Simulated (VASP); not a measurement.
# Vibrations of HgBr (Kuzminite): a test of the settings, part 2 of 3

Aim: test the modes of HgBr (Kuzminite) against the numerical settings. The starting structure is a measured crystal structure from the Crystallography Open Database.

VASP 6.6.1.

The database entry behind the starting cell is an old determination (1926), so it need not match the best structure at ambient conditions.

### 2. Reference modes (continued)

Level of this step: LDA; plane waves and PAW (Hg, Br) (VASP).

Parts of OUTCAR (step 2):

```text
ion  position               nearest neighbor table
   1  0.884  0.884  0.000-   2 2.58   3 2.58   4 3.18   4 3.18   4 3.18   4 3.18
   2  0.116  0.116  0.000-   1 2.58   4 2.58   3 3.18   3 3.18   3 3.18   3 3.18
   3  0.653  0.653  0.000-   1 2.58   2 3.18   2 3.18   2 3.18   2 3.18
   4  0.347  0.347  0.000-   2 2.58   1 3.18   1 3.18   1 3.18   1 3.18

  LATTYP: Found a body centered tetragonal cell.
 ALAT       =     4.4553973724
 C/A-ratio  =     2.5026094657

 Subroutine GETGRP returns: Found 16 space group operations
 (whereof 16 operations were pure point group operations)

The static configuration has the point symmetry D_4h.

 Found     30 irreducible k-points:

   k-points           NKPTS =     30   k-points in BZ     NKDIM =     30   number of bands    NBANDS=     25

   dimension x,y,z NGX =    48 NGY =   48 NGZ =   48
   dimension x,y,z NGXF=    96 NGYF=   96 NGZF=   96

   ENCUT  =  450.0 eV  33.07 Ry    5.75 a.u.  11.08 11.08 11.08*2*pi/ulx,y,z

   NELECT =      38.0000    total number of electrons

 k-points in reciprocal lattice and weights: Automatic mesh
   0.00000000  0.00000000  0.00000000       0.005
   0.16666667  0.00000000  0.00000000       0.037
   0.33333333  0.00000000  0.00000000       0.037
   0.50000000 -0.00000000  0.00000000       0.019
   0.16666667  0.16666667  0.00000000       0.037
   0.33333333  0.16666667  0.00000000       0.074
   0.50000000  0.16666667  0.00000000       0.074
  -0.33333333  0.16666667 -0.00000000       0.074
  -0.16666667  0.16666667  0.00000000       0.019
[...]
-0.33333333 -0.33333333  0.33333333       0.009
   0.50000000  0.50000000  0.50000000       0.005

 average (electrostatic) potential at core
       1 -41.5645       2 -41.5645       3 -70.0773       4 -70.0773

  Total        0.0066000      0.0066000     -0.0057955      0.0000000      0.0000000      0.0000000
  in kB        0.0955496      0.0955496     -0.0839034      0.0000000      0.0000000      0.0000000
  external PRESSURE =       0.0357320 kB  Pullay stress =       0.0000000 kB

  energy-cutoff  :      450.00
  volume of cell :      110.67
      direct lattice vectors                 reciprocal lattice vectors
    -2.227698686  2.227698686  5.575059819     0.000000000  0.224446871  0.089685136
     2.227698686 -2.227698686  5.575059819     0.224446871  0.000000000  0.089685136
     2.227698686  2.227698686 -5.575059819     0.224446871  0.224446871  0.000000000

 POSITION                                       TOTAL-FORCE (eV/Angst)
 -----------------------------------------------------------------------------------
      0.00000      0.00000      9.86130        -0.000000     -0.000000      0.000287
      0.00000      0.00000      1.28882        -0.000000     -0.000000     -0.000287
      0.00000      0.00000      7.28128        -0.000000     -0.000000      0.001193
      0.00000      0.00000      3.86884         0.000000      0.000000     -0.001193
 -----------------------------------------------------------------------------------
    total drift:                                0.000000     -0.000000     -0.000000

 MACROSCOPIC STATIC DIELECTRIC TENSOR (including local field effects in DFT)
 ------------------------------------------------------
           5.881746     0.000000     0.000000
           0.000000     5.881746    -0.000000
           0.000000    -0.000000    10.273546
 ------------------------------------------------------

 PIEZOELECTRIC TENSOR (including local field effects)  for field in x, y, z        (C/m^2)
          XX          YY          ZZ          XY          YZ          ZX
  --------------------------------------------------------------------------------
  x     0.00000     0.00000     0.00000     0.00000     0.00000     0.00000
  y     0.00000     0.00000     0.00000     0.00000     0.00000     0.00000
  z     0.00000     0.00000     0.00000     0.00000     0.00000     0.00000

 BORN EFFECTIVE CHARGES (including local field effects) (in |e|, cummulative output)
 ---------------------------------------------------------------------------------
 ion    1
    1     1.61204     0.00000     0.00000
    2     0.00000     1.61204     0.00000
    3     0.00000     0.00000     2.54625
 ion    2
    1     1.61204     0.00000     0.00000
    2     0.00000     1.61204     0.00000
    3     0.00000     0.00000     2.54625
 ion    3
    1    -1.61204     0.00000     0.00000
    2     0.00000    -1.61204     0.00000
    3     0.00000     0.00000    -2.54625
 ion    4
    1    -1.61204     0.00000     0.00000
    2     0.00000    -1.61204     0.00000
    3     0.00000     0.00000    -2.54625

 Eigenvectors and eigenvalues of the dynamical matrix
 ----------------------------------------------------

   1 f  =    6.259354 THz    39.328684 2PiTHz  208.789588 cm-1    25.886598 meV
             X         Y         Z           dx          dy          dz
      0.000000  0.000000  9.861304     0.000000   -0.000000    0.592222
      0.000000  0.000000  1.288815     0.000000   -0.000000   -0.592222
      0.000000  0.000000  7.281276     0.000000   -0.000000   -0.386359
      0.000000  0.000000  3.868844    -0.000000    0.000000    0.386359

   2 f  =    4.559945 THz    28.650977 2PiTHz  152.103380 cm-1    18.858407 meV
             X         Y         Z           dx          dy          dz
      0.000000  0.000000  9.861304     0.000000   -0.000000    0.377492
      0.000000  0.000000  1.288815     0.000000   -0.000000    0.377492
      0.000000  0.000000  7.281276     0.000000   -0.000000   -0.597913
      0.000000  0.000000  3.868844    -0.000000    0.000000   -0.597913

   3 f  =    3.813589 THz    23.961484 2PiTHz  127.207623 cm-1    15.771728 meV
             X         Y         Z           dx          dy          dz
      0.000000  0.000000  9.861304    -0.000000    0.000000   -0.386359
      0.000000  0.000000  1.288815    -0.000000    0.000000    0.386359
      0.000000  0.000000  7.281276    -0.000000   -0.000000   -0.592222
      0.000000  0.000000  3.868844     0.000000   -0.000000    0.592222

   4 f  =    2.889164 THz    18.153153 2PiTHz   96.372139 cm-1    11.948617 meV
             X         Y         Z           dx          dy          dz
      0.000000  0.000000  9.861304    -0.023848   -0.005605    0.000000
      0.000000  0.000000  1.288815     0.023848    0.005605    0.000000
      0.000000  0.000000  7.281276     0.687939    0.161679   -0.000000
      0.000000  0.000000  3.868844    -0.687939   -0.161679    0.000000

   5 f  =    2.889164 THz    18.153153 2PiTHz   96.372139 cm-1    11.948617 meV
             X         Y         Z           dx          dy          dz
      0.000000  0.000000  9.861304    -0.005605    0.023848   -0.000000
      0.000000  0.000000  1.288815     0.005605   -0.023848   -0.000000
      0.000000  0.000000  7.281276     0.161679   -0.687939    0.000000
      0.000000  0.000000  3.868844    -0.161679    0.687939    0.000000

   6 f  =    1.590234 THz     9.991733 2PiTHz   53.044487 cm-1     6.576675 meV
             X         Y         Z           dx          dy          dz
      0.000000  0.000000  9.861304     0.366581    0.095196    0.000000
      0.000000  0.000000  1.288815     0.366581    0.095196    0.000000
      0.000000  0.000000  7.281276    -0.577953   -0.150086    0.000000
      0.000000  0.000000  3.868844    -0.577953   -0.150086    0.000000

   7 f  =    1.590234 THz     9.991733 2PiTHz   53.044487 cm-1     6.576675 meV
             X         Y         Z           dx          dy          dz
      0.000000  0.000000  9.861304    -0.095196    0.366581   -0.000000
      0.000000  0.000000  1.288815    -0.095196    0.366581   -0.000000
      0.000000  0.000000  7.281276     0.150086   -0.577953   -0.000000
      0.000000  0.000000  3.868844     0.150086   -0.577953   -0.000000

   8 f  =    0.951792 THz     5.980285 2PiTHz   31.748363 cm-1     3.936294 meV
             X         Y         Z           dx          dy          dz
      0.000000  0.000000  9.861304    -0.641906   -0.295562    0.000000
      0.000000  0.000000  1.288815     0.641906    0.295562    0.000000
      0.000000  0.000000  7.281276    -0.022252   -0.010246    0.000000
      0.000000  0.000000  3.868844     0.022252    0.010246    0.000000

   9 f  =    0.951792 THz     5.980285 2PiTHz   31.748363 cm-1     3.936294 meV
             X         Y         Z           dx          dy          dz
      0.000000  0.000000  9.861304    -0.295562    0.641906   -0.000000
      0.000000  0.000000  1.288815     0.295562   -0.641906   -0.000000
      0.000000  0.000000  7.281276    -0.010246    0.022252   -0.000000
      0.000000  0.000000  3.868844     0.010246   -0.022252   -0.000000

  10 f/i=    0.000664 THz     0.004171 2PiTHz    0.022142 cm-1     0.002745 meV
             X         Y         Z           dx          dy          dz
      0.000000  0.000000  9.861304    -0.000000    0.000000    0.597913
      0.000000  0.000000  1.288815    -0.000000    0.000000    0.597913
      0.000000  0.000000  7.281276    -0.000000    0.000000    0.377492
      0.000000  0.000000  3.868844    -0.000000    0.000000    0.377492

  11 f/i=    0.003554 THz     0.022330 2PiTHz    0.118547 cm-1     0.014698 meV
             X         Y         Z           dx          dy          dz
      0.000000  0.000000  9.861304    -0.553163   -0.224870    0.000000
      0.000000  0.000000  1.288815    -0.553163   -0.224870    0.000000
      0.000000  0.000000  7.281276    -0.350857   -0.142630    0.000000
      0.000000  0.000000  3.868844    -0.350857   -0.142630    0.000000

  12 f/i=    0.003554 THz     0.022330 2PiTHz    0.118547 cm-1     0.014698 meV
             X         Y         Z           dx          dy          dz
      0.000000  0.000000  9.861304    -0.224870    0.553163   -0.000000
      0.000000  0.000000  1.288815    -0.224870    0.553163   -0.000000
      0.000000  0.000000  7.281276    -0.142630    0.350857   -0.000000
      0.000000  0.000000  3.868844    -0.142630    0.350857   -0.000000

 MACROSCOPIC STATIC DIELECTRIC TENSOR IONIC CONTRIBUTION
 ------------------------------------------------------
          14.342445     0.000000     0.000000
           0.000000    14.342445    -0.000000
           0.000000    -0.000000     4.360557
 ------------------------------------------------------

 ELASTIC MODULI CONTR FROM IONIC RELAXATION (kBar)
 Direction    XX          YY          ZZ          XY          YZ          ZX
 --------------------------------------------------------------------------------
 XX         -15.3013    -15.3013    -58.1740      0.0000     -0.0000     -0.0000
 YY         -15.3013    -15.3013    -58.1740      0.0000     -0.0000     -0.0000
 ZZ         -58.1740    -58.1740  -1053.4657      0.0000     -0.0000     -0.0000
 XY           0.0000      0.0000      0.0000      0.0000      0.0000      0.0000
 YZ          -0.0000     -0.0000     -0.0000      0.0000    -12.8109     -0.0000
 ZX          -0.0000     -0.0000     -0.0000      0.0000     -0.0000     -1.6697
 --------------------------------------------------------------------------------

 PIEZOELECTRIC TENSOR IONIC CONTR  for field in x, y, z        (C/m^2)
          XX          YY          ZZ          XY          YZ          ZX
  --------------------------------------------------------------------------------
  x    -0.00000    -0.00000    -0.00000     0.00000    -0.00000     0.00000
  y     0.00000     0.00000     0.00000     0.00000    -0.00000     0.00000
  z    -0.00000    -0.00000    -0.00000     0.00000    -0.00000    -0.00000
```

Energies printed during the response cycles are not total energies of the cell.

Reference: the zone-centre modes are A1g (2) 208.8, A2u 152.1, A1g (1) 127.2, Eg (2) 96.4, Eu 53.0, Eg (1) 31.7 cm⁻¹.

### 3. Modes with a 4×4×4 mesh

Against step 2 the input has a 4×4×4 mesh.

The input, INCAR:

```
SYSTEM = HgBr
PREC = Accurate
ENCUT = 450
EDIFF = 1E-08
NELM = 100
ISMEAR = 0
SIGMA = 0.03
LREAL = .FALSE.
ALGO = Normal
GGA = CA
NBANDS = 25
LORBIT = 11
LWAVE = .FALSE.
LCHARG = .FALSE.
KPAR = 4
IBRION = 8
LEPSILON = .TRUE.
ISIF = 2
```

The input, POSCAR:

```
HgBr
1.0
   -2.2276986862      2.2276986862      5.5750598188
    2.2276986862     -2.2276986862      5.5750598188
    2.2276986862      2.2276986862     -5.5750598188
Hg Br
2 2
Direct
    0.8844124121      0.8844124121      0.0000000000
    0.1155875879      0.1155875879      0.0000000000
    0.6530222009      0.6530222009      0.0000000000
    0.3469777991      0.3469777991      0.0000000000
```

The input, KPOINTS:

```
Automatic mesh
0
Gamma
4 4 4
0 0 0
```

The projector-augmented-wave data sets are Hg and Br (LDA family, release 64).

Command:

```bash
$ mpirun -np 4 vasp_std
```

Output:

```text
[... set-up lines as in an earlier step ...]
 entering main loop
       N       E                     dE             d eps       ncg     rms          rms(c)
DAV:   1     0.253149472339E+03    0.25315E+03   -0.16755E+04   650   0.123E+03
DAV:   2     0.621680864532E+01   -0.24693E+03   -0.23962E+03   715   0.309E+02
DAV:   3    -0.813758402896E+01   -0.14354E+02   -0.14295E+02   760   0.732E+01
DAV:   4    -0.825183466979E+01   -0.11425E+00   -0.11417E+00   726   0.662E+00
[...]
DAV:  14    -0.768698018926E+01    0.81631E-07   -0.83324E-07   762   0.739E-03    0.805E-04
DAV:  15    -0.768698018018E+01    0.90745E-08   -0.12231E-07   713   0.314E-03    0.865E-04
DAV:  16    -0.768698017922E+01    0.96452E-09   -0.44011E-09   362   0.335E-04
   1 F= -.76869802E+01 E0= -.76869802E+01  d E =-.441150E-15
 Linear response reoptimize wavefunctions to high precision
DAV:   1    -0.768698017966E+01   -0.43610E-09   -0.34532E-10   387   0.125E-04
DAV:   2    -0.768698017954E+01    0.11460E-09   -0.41793E-11   358   0.424E-05
[...]
RMM:  11    -0.143325710822E+00    0.98628E-08    0.28481E-08  1168   0.559E-06    0.247E-07
 first order change of Fermi-energy   0.19247E-04
 force on displaced ion       3 direction 1 :  -1.671   0.000   0.002
 Born effective charge ion    3 direction 1 :  -1.583   0.000  -0.000
 Linear response progress:
  Degree of freedom:   4/  4
       N       E                     dE             d eps       ncg     rms          rms(c)
RMM:   1    -0.149587643140E+00   -0.14959E+00    0.10112E-01  1407   0.161E+00
RMM:   2    -0.149467583306E+00    0.12006E-03   -0.20500E-03  1001   0.268E-01    0.180E-01
RMM:   3    -0.149711671131E+00   -0.24409E-03   -0.11792E-04  1017   0.539E-02    0.112E-01
RMM:   4    -0.150168945144E+00   -0.45727E-03   -0.40755E-05  1006   0.288E-02    0.213E-02
[...]
RMM:  12    -0.150127498849E+00   -0.18774E-07   -0.14178E-08   740   0.452E-06    0.535E-07
RMM:  13    -0.150127470345E+00    0.28504E-07   -0.42237E-09   514   0.399E-06    0.146E-07
RMM:  14    -0.150127528968E+00   -0.58623E-07    0.50105E-10   334   0.378E-06    0.483E-08
 first order change of Fermi-energy  -0.10853E+01
 force on displaced ion       3 direction 3 :   0.000   0.000  -6.059
 Born effective charge ion    3 direction 3 :   0.000   0.000  -2.499
 Born effective charges drift removed
 Linear response finished
```

It took 4.8 min on 4 MPI ranks of Intel Xeon Platinum 8488C (Sapphire Rapids), shared host; peak memory 1.9 GiB.

OUTCAR, selected parts (step 3):

```text
  Total       -0.0099386     -0.0099386     -0.0214336      0.0000000      0.0000000      0.0000000
  in kB       -0.1438849     -0.1438849     -0.3103009      0.0000000      0.0000000      0.0000000
  external PRESSURE =      -0.1993569 kB  Pullay stress =       0.0000000 kB

 POSITION                                       TOTAL-FORCE (eV/Angst)
 -----------------------------------------------------------------------------------
      0.00000      0.00000      9.86130         0.000000      0.000000     -0.001333
      0.00000      0.00000      1.28882        -0.000000     -0.000000      0.001333
      0.00000      0.00000      7.28128         0.000000      0.000000      0.008989
      0.00000      0.00000      3.86884        -0.000000     -0.000000     -0.008989
 -----------------------------------------------------------------------------------
    total drift:                                0.000000     -0.000000     -0.000000

 MACROSCOPIC STATIC DIELECTRIC TENSOR (including local field effects in DFT)
 ------------------------------------------------------
           5.791710     0.000000     0.000000
           0.000000     5.791710    -0.000000
           0.000000     0.000000     9.974762
 ------------------------------------------------------

 MACROSCOPIC STATIC DIELECTRIC TENSOR IONIC CONTRIBUTION
 ------------------------------------------------------
          14.101223     0.000000     0.000000
           0.000000    14.101223     0.000000
           0.000000     0.000000     4.281909
 ------------------------------------------------------

[... 1 part as in an earlier step ...]

[... 1 further part left out ...]
```

With a 4×4×4 mesh the modes are at the top A1g (2) 209.0, A2u 152.1 cm⁻¹, at the bottom Eu 53.1, Eg (1) 31.7 cm⁻¹, with 2 more of the listed ones between; the largest shift is +0.9 cm⁻¹, in A1g (1), from the reference.

### 4. Modes with a cutoff of 230 eV

Against step 2 the input has ENCUT = 230.

Changes to INCAR since step 3:

```diff
@@ -2,3 +2,3 @@
 PREC = Accurate
-ENCUT = 450
+ENCUT = 230
 EDIFF = 1E-08
```

POSCAR is that of step 3.

The input, KPOINTS:

```
Automatic mesh
0
Gamma
6 6 6
0 0 0
```

Command:

```bash
$ mpirun -np 4 vasp_std
```

Output:

```text
[... set-up lines as in an earlier step ...]
 entering main loop
       N       E                     dE             d eps       ncg     rms          rms(c)
DAV:   1     0.156415751391E+03    0.15642E+03   -0.11573E+04  1556   0.714E+02
DAV:   2    -0.152135001248E+01   -0.15794E+03   -0.15443E+03  1778   0.220E+02
DAV:   3    -0.818887735294E+01   -0.66675E+01   -0.66473E+01  1659   0.449E+01
DAV:   4    -0.823160527174E+01   -0.42728E-01   -0.42713E-01  1802   0.374E+00
[...]
DAV:  13    -0.766124971659E+01    0.43091E-06   -0.28099E-06  1619   0.126E-02    0.429E-03
DAV:  14    -0.766124959539E+01    0.12120E-06   -0.64465E-07  1706   0.573E-03    0.107E-03
DAV:  15    -0.766124960384E+01   -0.84510E-08   -0.82544E-08  1576   0.230E-03
   1 F= -.76612496E+01 E0= -.76612496E+01  d E =-.241708E-12
 Linear response reoptimize wavefunctions to high precision
DAV:   1    -0.766124960380E+01    0.39563E-10   -0.17468E-09   962   0.229E-04
DAV:   2    -0.766124960379E+01    0.10004E-10   -0.93814E-11   803   0.583E-05
 Linear response G [H, r] |phi>, progress :
  Direction:   1
[...]
RMM:  13    -0.142369654794E+00   -0.98067E-08    0.19004E-08  2918   0.319E-05    0.509E-08
 first order change of Fermi-energy  -0.20278E-02
 force on displaced ion       3 direction 1 :  -1.682   0.000   0.000
 Born effective charge ion    3 direction 1 :  -1.598   0.000  -0.000
 Linear response progress:
  Degree of freedom:   4/  4
       N       E                     dE             d eps       ncg     rms          rms(c)
RMM:   1    -0.148751236849E+00   -0.14875E+00    0.10143E-01  3196   0.161E+00
RMM:   2    -0.148564461332E+00    0.18678E-03   -0.20157E-03  2316   0.231E-01    0.179E-01
RMM:   3    -0.148681358470E+00   -0.11690E-03   -0.11573E-04  2392   0.507E-02    0.112E-01
RMM:   4    -0.148845508389E+00   -0.16415E-03   -0.40602E-05  2361   0.282E-02    0.208E-02
[...]
RMM:  10    -0.148815046020E+00   -0.52929E-07   -0.23576E-09  2582   0.395E-05    0.680E-06
RMM:  11    -0.148815016971E+00    0.29048E-07    0.96460E-09  2379   0.307E-05    0.147E-06
RMM:  12    -0.148815021818E+00   -0.48468E-08    0.14532E-10  2093   0.276E-05    0.545E-07
 first order change of Fermi-energy   0.29555E+00
 force on displaced ion       3 direction 3 :  -0.000  -0.000  -5.966
 Born effective charge ion    3 direction 3 :   0.000   0.000  -2.539
 Born effective charges drift removed
 Linear response finished
```

Elapsed: 1.7 min, on 4 MPI ranks; peak memory 1.2 GiB.

Parts of OUTCAR (step 4):

```text
  Total       -1.1345658     -1.1345658     -1.0794349      0.0000000     -0.0000000      0.0000000
  in kB      -16.4254720    -16.4254720    -15.6273238      0.0000000     -0.0000000      0.0000000
  external PRESSURE =     -16.1594226 kB  Pullay stress =       0.0000000 kB

 POSITION                                       TOTAL-FORCE (eV/Angst)
 -----------------------------------------------------------------------------------
      0.00000      0.00000      9.86130         0.000000      0.000000     -0.000984
      0.00000      0.00000      1.28882         0.000000      0.000000      0.000984
      0.00000      0.00000      7.28128         0.000000      0.000000      0.005167
      0.00000      0.00000      3.86884        -0.000000     -0.000000     -0.005167
 -----------------------------------------------------------------------------------
    total drift:                                0.000000      0.000000     -0.000000

 MACROSCOPIC STATIC DIELECTRIC TENSOR (including local field effects in DFT)
 ------------------------------------------------------
           5.880879     0.000000     0.000000
           0.000000     5.880879     0.000000
          -0.000000     0.000000    10.279750
 ------------------------------------------------------

 MACROSCOPIC STATIC DIELECTRIC TENSOR IONIC CONTRIBUTION
 ------------------------------------------------------
          13.612383    -0.000000     0.000000
          -0.000000    13.612383    -0.000000
           0.000000    -0.000000     4.393631
 ------------------------------------------------------

[... 1 part as in an earlier step ...]

[... 1 further part left out ...]
```

With a cutoff of 230 eV the modes are at the top A1g (2) 208.8, A2u 151.5 cm⁻¹, at the bottom Eu 54.3, Eg (1) 32.9 cm⁻¹, with 2 more of the listed ones between; the largest shift is +1.3 cm⁻¹, in Eu, from the reference.

[end of part 2 of 3]

[Lines on the potential files, build, host, timing and source positions are cut from VASP's logs without a mark.]

[Logs are printed without paths, hosts, clocks, repeated set-up lines and the standing remarks that a program may print on its own settings, such as how far it seeks lower states.]

[Hosts, paths, dates, database ids (printed as entryN), source tags and the programs' standing remarks are cut or masked in the printed files.]
